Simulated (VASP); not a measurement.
# PbIF (P4/nmm) in VASP: further runs

PbIF is run at these levels: PBEsol; tasks: single point.

All numbers are computed with VASP 6.6.1; they aren't measurements. Logs are shortened: lines on timing, memory, paths and dates and some standing lists are left out, and cuts for length are marked.

**1. The cell of the first run**

Symmetry: P4/nmm, No. 129, tetragonal system. The conventional cell has a = 4.165 Å, b = 4.165 Å, c = 8.535 Å, α = 90.00°, β = 90.00°, γ = 90.00°. Within 3.4 Å of Pb (site symmetry 4mm) lie 4 F at 2.53 Å and 4 I at 3.31 Å. Within 4.4 Å of I (site symmetry 4mm) lie 6 Pb at 3.31 to 4.39 Å and 4 F at 3.61 Å and 8 I at 3.96 to 4.16 Å. Within 3.3 Å of F (site symmetry -4m2) lie 4 Pb at 2.53 Å and 4 F at 2.94 Å.

**2. Single point, PBEsol (24.67 Å³/atom)**

INCAR

```
PREC     = Accurate       # precision mode
ENCUT    = 520            # plane-wave cutoff, eV
EDIFF    = 1E-6           # SCF threshold, eV
ISMEAR   = 0              # smearing method
SIGMA    = 0.02           # smearing width, eV
LREAL    = F              # projectors in reciprocal space
LASPH    = T              # aspherical terms in the spheres
NELM     = 80             # most SCF steps
ALGO     = Normal         # electronic algorithm
ISIF     = 2              # what is computed and relaxed
LWAVE    = F              # write WAVECAR
LCHARG   = T              # write CHGCAR
GGA      = PS             # functional
LELF     = T              # ELF
LVHAR    = T            
NBANDS   = 37             # bands
```

KPOINTS

```
regular mesh
0
Gamma
  6 6 4
```

POSCAR

```
PbIF
1.0
    4.1645005994      0.0000000000      0.0000000000
    0.0000000000      4.1645005994      0.0000000000
    0.0000000000      0.0000000000      8.5352548927
Pb I F
2 2 2
Direct
    0.5000000000      0.0000000000      0.1689502657
    0.0000000000      0.5000000000      0.8310497343
    0.5000000000      0.0000000000      0.6549569142
    0.0000000000      0.5000000000      0.3450430858
    0.0000000000      0.0000000000      0.0000000000
    0.5000000000      0.5000000000      0.0000000000
```

Potentials or basis: VASP PAW PBE potentials, release 64 (Pb_d, I, F).

Command:

```sh
$ cat potpaw_PBE.64/Pb_d/POTCAR potpaw_PBE.64/I/POTCAR potpaw_PBE.64/F/POTCAR > POTCAR
$ mpirun -np 1 vasp_std > vasp.out
```

OUTCAR:

```text
PREC = Accurate
   ENCUT = 520
   EDIFF = 1E-6
   ISMEAR = 0
   LREAL = F
   LASPH = T
   NELM = 80
   ISIF = 2
   GGA = PS

 ion  position               nearest neighbor table
   1  0.500  0.000  0.169-   5 2.53   6 2.53   6 2.53   5 2.53   4 3.31   4 3.31   4 3.31   4 3.31
                             2 4.12   2 4.12   2 4.12   2 4.12
   2  0.000  0.500  0.831-   5 2.53   6 2.53   5 2.53   6 2.53   3 3.31   3 3.31   3 3.31   3 3.31
                             1 4.12   1 4.12   1 4.12   1 4.12
   3  0.500  0.000  0.655-   2 3.31   2 3.31   2 3.31   2 3.31
   4  0.000  0.500  0.345-   1 3.31   1 3.31   1 3.31   1 3.31
   5  0.000  0.000  0.000-   1 2.53   2 2.53   2 2.53   1 2.53
   6  0.500  0.500  0.000-   1 2.53   2 2.53   1 2.53   2 2.53

  LATTYP: Found a simple tetragonal cell.
 ALAT       =     4.1645005994
 C/A-ratio  =     2.0495266333

  Lattice vectors:

 A1 = (   4.1645005994,   0.0000000000,   0.0000000000)
 A2 = (   0.0000000000,   4.1645005994,   0.0000000000)
 A3 = (   0.0000000000,   0.0000000000,   8.5352548927)

Analysis of symmetry for initial positions (statically):
=====================================================================
 Subroutine PRICEL returns:
 Original cell was already a primitive cell.

 Routine SETGRP: Setting up the symmetry group for a
 simple tetragonal supercell.

 Subroutine GETGRP returns: Found 16 space group operations
 (whereof  8 operations were pure point group operations)
 out of a pool of 16 trial point group operations.

The static configuration has the point symmetry D_2d.
 The point group associated with its full space group is D_4h.

Analysis of symmetry for dynamics (positions and initial velocities):
=====================================================================
 Subroutine PRICEL returns:
 Original cell was already a primitive cell.

 Routine SETGRP: Setting up the symmetry group for a
 simple tetragonal supercell.

 Subroutine GETGRP returns: Found 16 space group operations
 (whereof  8 operations were pure point group operations)
 out of a pool of 16 trial point group operations.

The dynamic configuration has the point symmetry D_2d.
 The point group associated with its full space group is D_4h.

 Subroutine INISYM returns: Found 16 space group operations
 (whereof  8 operations are pure point group operations),
 and found     1 'primitive' translations

----------------------------------------------------------------------------------------

                                     Primitive cell

  volume of cell :     148.0275

  direct lattice vectors                    reciprocal lattice vectors
     4.164500599  0.000000000  0.000000000     0.240124830  0.000000000  0.000000000
     0.000000000  4.164500599  0.000000000     0.000000000  0.240124830  0.000000000
     0.000000000  0.000000000  8.535254893     0.000000000  0.000000000  0.117161117

  length of vectors
     4.164500599  4.164500599  8.535254893     0.240124830  0.240124830  0.117161117

  position of ions in fractional coordinates (direct lattice)
     0.500000000  0.000000000  0.168950266
     0.000000000  0.500000000  0.831049734
     0.500000000  0.000000000  0.654956914
     0.000000000  0.500000000  0.345043086
     0.000000000  0.000000000  0.000000000
     0.500000000  0.500000000  0.000000000

  ion indices of the primitive-cell ions
   primitive index   ion index
                 1           1
                 2           2
                 3           3
                 4           4
                 5           5
                 6           6

----------------------------------------------------------------------------------------

 KPOINTS: regular mesh

Automatic generation of k-mesh.
 Grid dimensions read from file:
 generate k-points for:    6    6    4

 Generating k-lattice:

  Cartesian coordinates                     Fractional coordinates (reciprocal lattice)
     0.040020805  0.000000000  0.000000000     0.166666667  0.000000000  0.000000000
     0.000000000  0.040020805  0.000000000     0.000000000  0.166666667  0.000000000
     0.000000000  0.000000000  0.029290279     0.000000000  0.000000000  0.250000000

  Length of vectors
     0.040020805  0.040020805  0.029290279

  Shift w.r.t. Gamma in fractional coordinates (k-lattice)
     0.000000000  0.000000000  0.000000000

 Subroutine IBZKPT returns following result:
 ===========================================

 Found     30 irreducible k-points:

 Following reciprocal coordinates:
            Coordinates               Weight
  0.000000  0.000000  0.000000      1.000000
  0.166667  0.000000  0.000000      4.000000
  0.333333  0.000000  0.000000      4.000000
  0.500000  0.000000  0.000000      2.000000
  0.166667  0.166667  0.000000      4.000000
  0.333333  0.166667  0.000000      8.000000
[... 16 lines left out ...]
  0.333333  0.000000  0.500000      4.000000
  0.500000  0.000000  0.500000      2.000000
 [... further k-points ...]
   k-points           NKPTS =     30   k-points in BZ     NKDIM =     30   number of bands    NBANDS=     37
   number of dos      NEDOS =    301   number of ions     NIONS =      6
   total plane-waves  NPLWV =  65536
   dimension x,y,z NGX =    32 NGY =   32 NGZ =   64
   dimension x,y,z NGXF=    64 NGYF=   64 NGZF=  128
   ions per type =               2   2   2
   NGX,Y,Z   is equivalent  to a cutoff of  12.77, 12.77, 12.47 a.u.
   NGXF,Y,Z  is equivalent  to a cutoff of  25.55, 25.55, 24.93 a.u.
 SYSTEM =  unknown system
   PREC   = accura    normal or accurate (medium, high low for compatibility)
   ISTART =      0    job   : 0-new  1-cont  2-samecut
   ICHARG =      2    charge: 1-file 2-atom 10-const
   ISPIN  =      1    spin polarized calculation?
   LNONCOLLINEAR =      F non collinear calculations
   LSORBIT =      F    spin-orbit coupling
   LASPH  =      T    aspherical Exc in radial PAW
   ENCUT  =  520.0 eV  38.22 Ry    6.18 a.u.   7.74  7.74 15.87*2*pi/ulx,y,z
   NELM   =     80;   NELMIN=  2; NELMDL= -5     # of ELM steps
   EDIFF  = 0.1E-05   stopping-criterion for ELM
   LREAL  =      F    real-space projection
   EDIFFG = 0.1E-04   stopping-criterion for IOM
   NSW    =      0    number of steps for IOM
   IBRION =     -1    ionic relax: 0-MD 1-quasi-New 2-CG
   NFREE  =      0    steps in history (QN), initial steepest desc. (CG)
   ISIF   =      2    stress and relaxation
   ISYM   =      2    0-nonsym 1-usesym 2-fastsym
   POTIM  = 0.5000    time-step for ionic-motion
   TEBEG  =    0.0;   TEEND  =   0.0 temperature during run
   PSTRESS=    0.0 pullay stress
   NELECT =      56.0000    total number of electrons
   NUPDOWN=      -1.0000    fix difference up-down
   EMIN   =  10.00;   EMAX   =-10.00  energy-range for DOS
   EFERMI =   0.00;   METHOD = LEGACY
   ISMEAR =     0;   SIGMA  =   0.02  broadening in eV -4-tet -1-fermi 0-gaus
   EFERMI_NEDOS =   21; number of points for ismear=-14 and -15
   IALGO  =     38    algorithm
   IMIX   =      4    mixing-type and parameters
     AMIX     =   0.40;   BMIX     =  1.00
     AMIX_MAG =   1.60;   BMIX_MAG =  1.00
  volume/ion in A,a.u.               =      24.67       166.49
  Fermi-wavevector in a.u.,A,eV,Ry     =   1.184014  2.237461 19.073850  1.401888
  Thomas-Fermi vector in A             =   2.320237
   LORBIT       =      0    0 simple, 1 ext, 2 COOP (PROOUT), +10 PAW based schemes
   GGA     = PS    functional components
   LHFCALC =     F    Hartree Fock is set to
   AEXX    =    0.0000 exact exchange contribution
   IVDW    =     0    specifies the selected vdW correction
   LEPSILON=     F    determine dielectric tensor
   LRPA    =     F    only Hartree local field effects (RPA)
 non-spin polarized calculation
 Gauss-broadening in eV      SIGMA  =   0.02
  energy-cutoff  :      520.00
  volume of cell :      148.03
 maximum number of plane-waves:      4016
 NGX is ok and might be reduce to    32
   NGX = 15   NGY = 15   NGZ = 31

 number of electron      55.9999977 magnetization

 Free energy of the ion-electron system (eV)
  ---------------------------------------------------
  ext. energy  EPLUGINS =         0.00000000
  ---------------------------------------------------
  free energy    TOTEN  =       -24.26906299 eV

  energy without entropy =      -24.26906299  energy(sigma->0) =      -24.26906299

 E-fermi :   4.6765     XC(G=0):  -9.7531

 val. band max:        4.5775948975   @ k =   0.0000   0.0000   0.5000
 cond. band min:       6.1183655567   @ k =   0.0000   0.0000   0.5000
 fundamental gap:      1.5407706592
 Fermi energy:         4.6764511635

 k-point     1 :       0.0000    0.0000    0.0000
  band No.  band energies     occupation
      1     -18.2579      2.00000
      2     -17.8593      2.00000
      3     -11.5968      2.00000
      4     -11.5957      2.00000
      5     -11.5957      2.00000
      6     -11.5836      2.00000
[... 29 lines left out ...]
     36      11.0517      0.00000
     37      11.8418      0.00000

 k-point     2 :       0.1667    0.0000    0.0000
  band No.  band energies     occupation
      1     -18.2297      2.00000
      2     -17.8846      2.00000
      3     -11.5991      2.00000
      4     -11.5924      2.00000
      5     -11.5849      2.00000
      6     -11.5768      2.00000
[... 29 lines left out ...]
     36      11.7573      0.00000
     37      11.7592      0.00000

 k-point     3 :       0.3333    0.0000    0.0000
  band No.  band energies     occupation
      1     -18.1539      2.00000
      2     -17.9543      2.00000
      3     -11.5962      2.00000
      4     -11.5846      2.00000
      5     -11.5794      2.00000
      6     -11.5632      2.00000
[... 29 lines left out ...]
     36      11.9412      0.00000
     37      12.3654      0.00000
[... 761 lines left out ...]
 k-point    23 :       0.3333    0.0000    0.5000
  band No.  band energies     occupation
      1     -18.1537      2.00000
      2     -17.9545      2.00000
      3     -11.5972      2.00000
      4     -11.5845      2.00000
      5     -11.5801      2.00000
      6     -11.5633      2.00000
[... 29 lines left out ...]
     36      12.5927      0.00000
     37      12.6535      0.00000

 k-point    24 :       0.5000    0.0000    0.5000
  band No.  band energies     occupation
      1     -18.0526      2.00000
      2     -18.0526      2.00000
      3     -11.5886      2.00000
      4     -11.5886      2.00000
      5     -11.5754      2.00000
      6     -11.5754      2.00000
[... 29 lines left out ...]
     36      12.6359      0.00000
     37      12.8303      0.00000

 [... further k-points ...]

------------------------ aborting loop because EDIFF is reached ----------------------------------------

  FORCE on cell =-STRESS in cart. coord.  units (eV):
  Direction    XX          YY          ZZ          XY          YZ          ZX
  --------------------------------------------------------------------------------------
  -------------------------------------------------------------------------------------
  Total        1.1430830      1.1430830      1.1069399      0.0000000      0.0000000     -0.0000000
  in kB       12.3721737     12.3721737     11.9809784      0.0000000      0.0000000     -0.0000000
  external PRESSURE =      12.2417752 kB  Pullay stress =       0.0000000 kB

 VOLUME and BASIS-vectors are now :
 -----------------------------------------------------------------------------
  energy-cutoff  :      520.00
  volume of cell :      148.03
      direct lattice vectors                 reciprocal lattice vectors
     4.164500599  0.000000000  0.000000000     0.240124830  0.000000000  0.000000000
     0.000000000  4.164500599  0.000000000     0.000000000  0.240124830  0.000000000
     0.000000000  0.000000000  8.535254893     0.000000000  0.000000000  0.117161117

 POSITION                                       TOTAL-FORCE (eV/Angst)
 -----------------------------------------------------------------------------------
      2.08225      0.00000      1.44203        -0.000000     -0.000000      0.016469
      0.00000      2.08225      7.09322        -0.000000     -0.000000     -0.016469
      2.08225      0.00000      5.59022         0.000000      0.000000     -0.003589
      0.00000      2.08225      2.94503         0.000000     -0.000000      0.003589
      0.00000      0.00000      0.00000        -0.000000     -0.000000      0.000000
      2.08225      2.08225      0.00000        -0.000000      0.000000      0.000000
 -----------------------------------------------------------------------------------
    total drift:                                0.000000     -0.000000     -0.000000

  FREE ENERGIE OF THE ION-ELECTRON SYSTEM (eV)
  ---------------------------------------------------
  free  energy   TOTEN  =       -24.2690629922 eV

  energy  without entropy=      -24.2690629922  energy(sigma->0) =      -24.26906299
```

It took 65 s on 1 thread of Intel Xeon 6975P-C (Granite Rapids), shared host; peak memory 0.33 GiB.

What came out:

```
Free energy            : -24.2691 eV
Pressure               : 1.2 GPa
Largest force          : 0.016 eV/Å
Band gap on the k mesh : 1.54 eV
```

Forces on the atoms (eV/Å):
```
Pb   0.000  0.000  0.016
Pb   0.000  0.000 -0.016
I    0.000  0.000 -0.004
I    0.000  0.000  0.004
F    0.000  0.000  0.000
F    0.000  0.000  0.000
```

Caveat: the PAW data sets were made with another functional, which shifts forces and pressure a little; spin-orbit coupling is left out, which moves the levels of the heavy elements.

(Part 1 of 3 ends here.)
